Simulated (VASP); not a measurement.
# YPt3 (Pm-3m) in VASP: further runs, part 2 of 2

VASP 6.6.1. Earlier steps stand in the parts before.

### 3 Relaxation of the atoms, r2SCAN

This run uses another cell than the first one, of 18.23 Å³/atom.

POSCAR reads:

```
YPt3
1.0
    4.1781702600      0.0000000000      0.0000000000
    0.0000000000      4.1781702600      0.0000000000
    0.0000000000      0.0000000000      4.1781702600
Y Pt
1 3
Direct
    0.0000000000      0.0000000000      0.0000000000
    0.0000000000      0.5000000000      0.5000000000
    0.5000000000      0.0000000000      0.5000000000
    0.5000000000      0.5000000000      0.0000000000
```

INCAR.step1 reads:

```
  ALGO = Normal
  EDIFF = 1E-5
  EDIFFG = -0.01
  ENCUT = 500
  GGA = PE
  GGA_COMPAT = F
  IBRION = 2
  ISMEAR = -1
  LASPH = T
  LCHARG = F
  LREAL = F
  LWAVE = T
  NELM = 120
  NELMIN = 4
  NSW = 100
  PREC = Accurate
  SIGMA = 0.1
```

INCAR.step2 reads:

```
  ALGO = Normal
  EDIFF = 1E-7
  EDIFFG = -0.01
  ENCUT = 500
  GGA_COMPAT = F
  IBRION = 2
  ISIF = 2
  ISMEAR = -1
  ISTART = 1
  LASPH = T
  LCHARG = F
  LMIXTAU = T
  LREAL = F
  LWAVE = F
  METAGGA = R2SCAN
  NELM = 120
  NELMIN = 4
  NSW = 50
  PREC = Accurate
  SIGMA = 0.1
```

KPOINTS reads:

```
k-points
0
Gamma
  8 8 8
```

Potentials or basis: VASP PAW PBE potentials, release 64 (Y_sv, Pt).

Launch:

```
$ cat potpaw_PBE.64/Y_sv/POTCAR potpaw_PBE.64/Pt/POTCAR > POTCAR
$ cp INCAR.step1 INCAR
$ mpirun -np 1 vasp_std > vasp.out
$ cp INCAR.step2 INCAR
$ mpirun -np 1 vasp_std > vasp.out
```

OUTCAR:

```text
EDIFF = 1E-7
   EDIFFG = -0.01
   ENCUT = 500
   IBRION = 2
   ISIF = 2
   ISMEAR = -1
   ISTART = 1
   LASPH = T
   LREAL = F
   METAGGA = R2SCAN
   NELM = 120
   NELMIN = 4
   NSW = 50
   PREC = Accurate

 ion  position               nearest neighbor table
   1  0.000  0.000  0.000-   2 2.95   3 2.95   4 2.95   2 2.95   3 2.95   2 2.95   4 2.95   2 2.95
                             3 2.95   4 2.95   3 2.95   4 2.95
   2  0.000  0.500  0.500-   1 2.95   3 2.95   4 2.95   1 2.95   4 2.95   1 2.95   3 2.95   1 2.95
                             3 2.95   4 2.95   4 2.95   3 2.95
   3  0.500  0.000  0.500-   1 2.95   2 2.95   4 2.95   1 2.95   4 2.95   2 2.95   4 2.95   4 2.95
                             1 2.95   2 2.95   1 2.95   2 2.95
   4  0.500  0.500  0.000-   1 2.95   2 2.95   3 2.95   2 2.95   3 2.95   1 2.95   3 2.95   3 2.95
                             1 2.95   2 2.95   2 2.95   1 2.95

  LATTYP: Found a simple cubic cell.
 ALAT       =     4.1781702600

  Lattice vectors:

 A1 = (   4.1781702600,   0.0000000000,   0.0000000000)
 A2 = (   0.0000000000,   4.1781702600,   0.0000000000)
 A3 = (   0.0000000000,   0.0000000000,   4.1781702600)

Analysis of symmetry for initial positions (statically):
=====================================================================
 Subroutine PRICEL returns:
 Original cell was already a primitive cell.

 Routine SETGRP: Setting up the symmetry group for a
 simple cubic supercell.

 Subroutine GETGRP returns: Found 48 space group operations
 (whereof 48 operations were pure point group operations)
 out of a pool of 48 trial point group operations.

The static configuration has the point symmetry O_h .

Analysis of symmetry for dynamics (positions and initial velocities):
=====================================================================
 Subroutine PRICEL returns:
 Original cell was already a primitive cell.

 Routine SETGRP: Setting up the symmetry group for a
 simple cubic supercell.

[... 123 lines left out ...]
   ISMEAR =    -1;   SIGMA  =   0.10  broadening in eV -4-tet -1-fermi 0-gaus
   EFERMI_NEDOS =   21; number of points for ismear=-14 and -15
   IALGO  =     38    algorithm
   IMIX   =      4    mixing-type and parameters
     AMIX     =   0.40;   BMIX     =  1.00
     AMIX_MAG =   1.60;   BMIX_MAG =  1.00
  volume/ion in A,a.u.               =      18.23       123.05
  Fermi-wavevector in a.u.,A,eV,Ry     =   1.351087  2.553184 24.836566  1.825436
  Thomas-Fermi vector in A             =   2.478538
   LORBIT       =      0    0 simple, 1 ext, 2 COOP (PROOUT), +10 PAW based schemes
   METAGGA = R2SCAN    functional components
   LHFCALC =     F    Hartree Fock is set to
   AEXX    =    0.0000 exact exchange contribution
   IVDW    =     0    specifies the selected vdW correction
   LEPSILON=     F    determine dielectric tensor
   LRPA    =     F    only Hartree local field effects (RPA)
 conjugate gradient relaxation of ions
 non-spin polarized calculation
  energy-cutoff  :      500.00
  volume of cell :       72.94
 maximum number of plane-waves:      1863
   NGX = 15   NGY = 15   NGZ = 15

 number of electron      41.0000015 magnetization

 Free energy of the ion-electron system (eV)
  ---------------------------------------------------
  ext. energy  EPLUGINS =         0.00000000
  ---------------------------------------------------
  free energy    TOTEN  =      -178.97554478 eV

  energy without entropy =     -178.88129580  energy(sigma->0) =     -178.92842029

 E-fermi :   7.6202     XC(G=0): -13.1928

 val. band max:        7.6130139366   @ k =   0.3750   0.1250   0.0000
 cond. band min:       7.6218205817   @ k =   0.2500   0.2500   0.2500
 fundamental gap:      0.0088066451
 Fermi energy:         7.6202041175

 k-point     1 :       0.0000    0.0000    0.0000
  band No.  band energies     occupation
      1     -35.5621      2.00000
      2     -14.9416      2.00000
      3     -14.9416      2.00000
      4     -14.9416      2.00000
      5      -0.5045      2.00000
      6       2.1882      2.00000
[... 637 lines left out ...]
     23       9.6329      0.00000
     24      10.8116      0.00000

 [... further k-points ...]
[... 5 lines left out ...]
  --------------------------------------------------------------------------------------
  -------------------------------------------------------------------------------------
  Total       -4.1360538     -4.1360538     -4.1360538     -0.0000000     -0.0000000      0.0000000
  in kB      -90.8528093    -90.8528093    -90.8528093     -0.0000000     -0.0000000      0.0000000
  external PRESSURE =     -90.8528093 kB  Pullay stress =       0.0000000 kB

 VOLUME and BASIS-vectors are now :
 -----------------------------------------------------------------------------
  energy-cutoff  :      500.00
  volume of cell :       72.94
      direct lattice vectors                 reciprocal lattice vectors
     4.178170260  0.000000000  0.000000000     0.239339217  0.000000000  0.000000000
     0.000000000  4.178170260  0.000000000     0.000000000  0.239339217  0.000000000
     0.000000000  0.000000000  4.178170260     0.000000000  0.000000000  0.239339217

 POSITION                                       TOTAL-FORCE (eV/Angst)
 -----------------------------------------------------------------------------------
      0.00000      0.00000      0.00000         0.000000      0.000000      0.000000
      0.00000      2.08909      2.08909         0.000000      0.000000      0.000000
      2.08909      0.00000      2.08909         0.000000      0.000000      0.000000
      2.08909      2.08909      0.00000         0.000000      0.000000      0.000000
 -----------------------------------------------------------------------------------
    total drift:                                0.000000      0.000000     -0.000000

  FREE ENERGIE OF THE ION-ELECTRON SYSTEM (eV)
  ---------------------------------------------------
  free  energy   TOTEN  =      -178.9755447813 eV

  energy  without entropy=     -178.8812958038  energy(sigma->0) =     -178.92842029

 reached required accuracy - stopping structural energy minimisation
```

OSZICAR.step1:

```text
N       E                     dE             d eps       ncg     rms          rms(c)
DAV:   1     0.233148212228E+03    0.23315E+03   -0.20752E+04  1680   0.160E+03
DAV:   2    -0.195035885000E+02   -0.25265E+03   -0.24844E+03  1960   0.346E+02
DAV:   3    -0.298581322296E+02   -0.10355E+02   -0.10218E+02  2560   0.564E+01
DAV:   4    -0.300742752686E+02   -0.21614E+00   -0.21595E+00  1944   0.821E+00
DAV:   5    -0.300808179958E+02   -0.65427E-02   -0.65424E-02  2472   0.120E+00    0.443E+01
DAV:   6    -0.289140298659E+02    0.11668E+01   -0.72380E+00  2000   0.148E+01    0.193E+01
DAV:   7    -0.287311591162E+02    0.18287E+00   -0.15583E+00  1872   0.622E+00    0.131E+01
DAV:   8    -0.286763368343E+02    0.54822E-01   -0.41483E-01  1960   0.413E+00    0.204E+00
DAV:   9    -0.286709279208E+02    0.54089E-02   -0.53359E-02  1816   0.132E+00    0.128E+00
DAV:  10    -0.286705420518E+02    0.38587E-03   -0.18628E-03  1912   0.273E-01    0.128E-01
DAV:  11    -0.286705793294E+02   -0.37278E-04   -0.32898E-04  1928   0.130E-01    0.156E-01
DAV:  12    -0.286705593958E+02    0.19934E-04   -0.93387E-05  1912   0.561E-02    0.813E-03
DAV:  13    -0.286705592413E+02    0.15450E-06   -0.29573E-06   864   0.114E-02
   1 F= -.28670559E+02 E0= -.28620958E+02  d E =-.286706E+02
```

Wall time 5.5 min (1 thread of AMD EPYC (Zen 3), shared host); peak memory 0.19 GiB.

Results:

```
Free energy             : -178.9755 eV
Pressure after relaxing : -9.1 GPa
Band gap on the k mesh  : zero (an odd number of electrons rules out a gap without spin polarisation)
```

Final structure:
```
Y Pt
1.0
     4.17817    0.00000    0.00000
     0.00000    4.17817    0.00000
     0.00000    0.00000    4.17817
Y Pt
1 3
Cartesian
  0.0000 0.0000 0.0000
  0.0000 2.0891 2.0891
  2.0891 0.0000 2.0891
  2.0891 2.0891 0.0000
```

Caveat: the relaxation stopped at its first step, so nothing moved; the PAW data sets were made with another functional, which shifts forces and pressure a little; spin-orbit coupling is left out, which moves the levels of the heavy elements.

### 4 Relaxation of the atoms, r2SCAN

This run uses another cell than the first one, of 16.51 Å³/atom.

POSCAR reads:

```
YPt3
1.0
    4.0424183400      0.0000000000      0.0000000000
    0.0000000000      4.0424183400      0.0000000000
    0.0000000000      0.0000000000      4.0424183400
Y Pt
1 3
Direct
    0.0000000000      0.0000000000      0.0000000000
    0.0000000000      0.5000000000      0.5000000000
    0.5000000000      0.0000000000      0.5000000000
    0.5000000000      0.5000000000      0.0000000000
```

INCAR.step1 reads:

```
SYSTEM = YPt3
ALGO = Normal ; EDIFF = 1E-5
EDIFFG = -0.01 ; ENCUT = 500
GGA = PE ; GGA_COMPAT = .False.
IBRION = 2 ; ISMEAR = -1
LASPH = .True. ; LCHARG = .False.
LREAL = .False. ; LWAVE = .True.
NELM = 120 ; NELMIN = 4
NSW = 100 ; PREC = Accurate
SIGMA = 0.1
```

INCAR.step2 reads:

```
SYSTEM = YPt3
ALGO = Normal ; EDIFF = 1E-7
EDIFFG = -0.01 ; ENCUT = 500
GGA_COMPAT = .False. ; IBRION = 2
ISIF = 2 ; ISMEAR = -1
ISTART = 1 ; LASPH = .True.
LCHARG = .False. ; LMIXTAU = .True.
LREAL = .False. ; LWAVE = .False.
METAGGA = R2SCAN ; NELM = 120
NELMIN = 4 ; NSW = 50
PREC = Accurate ; SIGMA = 0.1
```

KPOINTS reads:

```
k-points
0
Gamma
  8 8 8
  0 0 0
```

Launch:

```
$ cat potpaw_PBE.64/Y_sv/POTCAR potpaw_PBE.64/Pt/POTCAR > POTCAR
$ cp INCAR.step1 INCAR
$ mpirun -np 1 vasp_std > vasp.out
$ cp INCAR.step2 INCAR
$ mpirun -np 1 vasp_std > vasp.out
```

Run time: 4 min. Hardware: 1 thread of AMD EPYC 9755, shared host; peak memory 0.18 GiB.

Results (log left out):

- Free energy: -179.0171 eV
- Pressure after relaxing: 8.8 GPa
- Band gap on the k mesh: zero (an odd number of electrons rules out a gap without spin polarisation)

Final structure:
```
CELL_PARAMETERS angstrom
4.04242 0.00000 0.00000
0.00000 4.04242 0.00000
0.00000 0.00000 4.04242
ATOMIC_POSITIONS crystal
Y 0.00000 0.00000 0.00000
Pt 0.00000 0.50000 0.50000
Pt 0.50000 0.00000 0.50000
Pt 0.50000 0.50000 0.00000
```

Levels at points of the mesh, in eV from the Fermi level:
```csv
k point,band 19,band 20,band 21,band 22,band 23,band 24
"(0.00, 0.00, 0.00)",0.39,0.39,2.96,2.96,2.96,4.35
"(0.50, 0.00, 0.00)",-2.03,-0.95,0.40,2.41,2.41,3.71
"(0.50, 0.50, 0.00)",-1.91,-1.63,-1.08,1.96,1.96,3.48
"(0.50, 0.50, 0.50)",-0.07,-0.07,1.38,1.38,1.38,2.92
```

Caveat: the relaxation stopped at its first step, so nothing moved; the PAW data sets were made with another functional, which shifts forces and pressure a little; spin-orbit coupling is left out, which moves the levels of the heavy elements.

### 5 Relaxation of cell and atoms, r2SCAN

This run uses another cell than the first one, of 16.84 Å³/atom.

POSCAR reads:

```
YPt3
1.0
    4.0690000000      0.0000000000      0.0000000000
    0.0000000000      4.0690000000      0.0000000000
    0.0000000000      0.0000000000      4.0690000000
Y Pt
1 3
Direct
    0.0000000000      0.0000000000      0.0000000000
    0.0000000000      0.5000000000      0.5000000000
    0.5000000000      0.0000000000      0.5000000000
    0.5000000000      0.5000000000      0.0000000000
```

INCAR.step1 reads:

```
SYSTEM = YPt3
PREC = Accurate
ENCUT = 550
ISMEAR = -1
SIGMA = 0.1
LREAL = .False.
LASPH = .True.
NELM = 120
GGA = PE
ALGO = Normal
EDIFF = 1E-5
LWAVE = .True.
LCHARG = .False.
GGA_COMPAT = .False.
IBRION = 2
ISIF = 3
EDIFFG = -0.005
NELMIN = 4
NSW = 100
```

INCAR.step2 reads:

```
SYSTEM = YPt3
PREC = Accurate
ENCUT = 550
EDIFF = 1E-7
ISMEAR = -1
SIGMA = 0.1
LREAL = .False.
LASPH = .True.
NELM = 120
ALGO = Normal
ISIF = 3
LWAVE = .False.
LCHARG = .False.
METAGGA = R2SCAN
LMIXTAU = .True.
IBRION = 2
NSW = 80
EDIFFG = -0.01
ISTART = 1
GGA_COMPAT = .False.
NELMIN = 4
```

KPOINTS reads:

```
Automatic mesh
0
Gamma
  8 8 8
  0 0 0
```

Launch:

```
$ cat potpaw_PBE.64/Y_sv/POTCAR potpaw_PBE.64/Pt/POTCAR > POTCAR
$ cp INCAR.step1 INCAR
$ mpirun -np 1 vasp_std > vasp.out
$ cp INCAR.step2 INCAR
$ mpirun -np 1 vasp_std > vasp.out
```

Run time: 15 min. Hardware: 1 thread of Oxide Virtual Turin-like, shared host; peak memory 0.21 GiB.

It converged, with:

* Free energy: -179.0919 eV
* Relaxed volume: 17.24 Å³/atom
* Relaxed cell: a = 4.101 Å, b = 4.101 Å, c = 4.101 Å, α = 90.00°, β = 90.00°, γ = 90.00°
* Space group after relaxing (to 0.1 Å): Pm-3m (No. 221)
* Energy gained by relaxing: 5.4 meV/atom
* Ionic steps: 3
* Pressure after relaxing: 0.0 GPa
* Band gap on the k mesh: zero (an odd number of electrons rules out a gap without spin polarisation)

Step by step:
```
step  energy change (eV)  largest force (eV/Å)  pressure (GPa)  volume (Å³)
   1              0.0000                0.0000            4.54        67.37
   2              0.0570                0.0000           -7.50        72.13
   3             -0.0216                0.0000           -0.04        68.96
```

Final structure:
```cif
data_structure
_symmetry_space_group_name_H-M 'P 1'
_symmetry_Int_Tables_number 1
_cell_length_a 4.1007
_cell_length_b 4.1007
_cell_length_c 4.1007
_cell_angle_alpha 90.000
_cell_angle_beta 90.000
_cell_angle_gamma 90.000
_cell_volume 68.96
loop_
_atom_site_label
_atom_site_type_symbol
_atom_site_fract_x
_atom_site_fract_y
_atom_site_fract_z
_atom_site_occupancy
Y1 Y 0.00000 0.00000 0.00000 1
Pt1 Pt 0.00000 0.50000 0.50000 1
Pt2 Pt 0.50000 0.00000 0.50000 1
Pt3 Pt 0.50000 0.50000 0.00000 1
```

Levels at points of the mesh, in eV from the Fermi level:
| k point | band 18 | band 19 | band 20 | band 21 | band 22 | band 23 | band 24 |
| --- | --- | --- | --- | --- | --- | --- | --- |
| (0.00, 0.00, 0.00) | 0.35 | 0.35 | 0.35 | 2.90 | 2.90 | 2.90 | 4.15 |
| (0.50, 0.00, 0.00) | -1.92 | -1.92 | -0.91 | 0.35 | 2.40 | 2.40 | 3.60 |
| (0.50, 0.50, 0.00) | -2.28 | -1.80 | -1.52 | -0.96 | 1.81 | 1.81 | 3.42 |
| (0.50, 0.50, 0.50) | -0.08 | -0.08 | -0.08 | 1.32 | 1.32 | 1.32 | 2.75 |

Caveat: the PAW data sets were made with another functional, which shifts forces and pressure a little; spin-orbit coupling is left out, which moves the levels of the heavy elements. Zero-point motion and thermal expansion aren't in these numbers.

### 6 Overview

```csv
task,potentials or basis,cell,cutoff (eV),gap on the mesh (eV),pressure (GPa)
single point,"VASP PAW PBE potentials, release 64 (Y_sv, Pt_sv_GW)","a = 4.014 Å, 4 atoms",630,none,12.9
relaxation of the atoms,"VASP PAW PBE potentials, release 64 (Y_sv, Pt)","atoms relaxed from a = 4.178 Å, 4 atoms",500,none,-9.1
relaxation of the atoms,"VASP PAW PBE potentials, release 64 (Y_sv, Pt)","atoms relaxed from a = 4.042 Å, 4 atoms",500,none,8.8
relaxation of cell and atoms,"VASP PAW PBE potentials, release 64 (Y_sv, Pt)","relaxed from a = 4.069 Å, 4 atoms",550,none,0.0
```

Alike in all rows: level r2SCAN; no spin polarisation; k mesh 8 × 8 × 8; smearing fermi-dirac 0.1 eV.

Caveats: the PAW data sets were made with another functional, which shifts forces and pressure a little; spin-orbit coupling is left out, which moves the levels of the heavy elements; the relaxation stopped at its first step, so nothing moved (at least some runs); the cell stands under pressure (at least some runs).

Total energies depend on the potentials used, so only differences within one code and one set of settings carry meaning.

The gap in the log of VASP goes by the Fermi energy; the results here count the filled bands.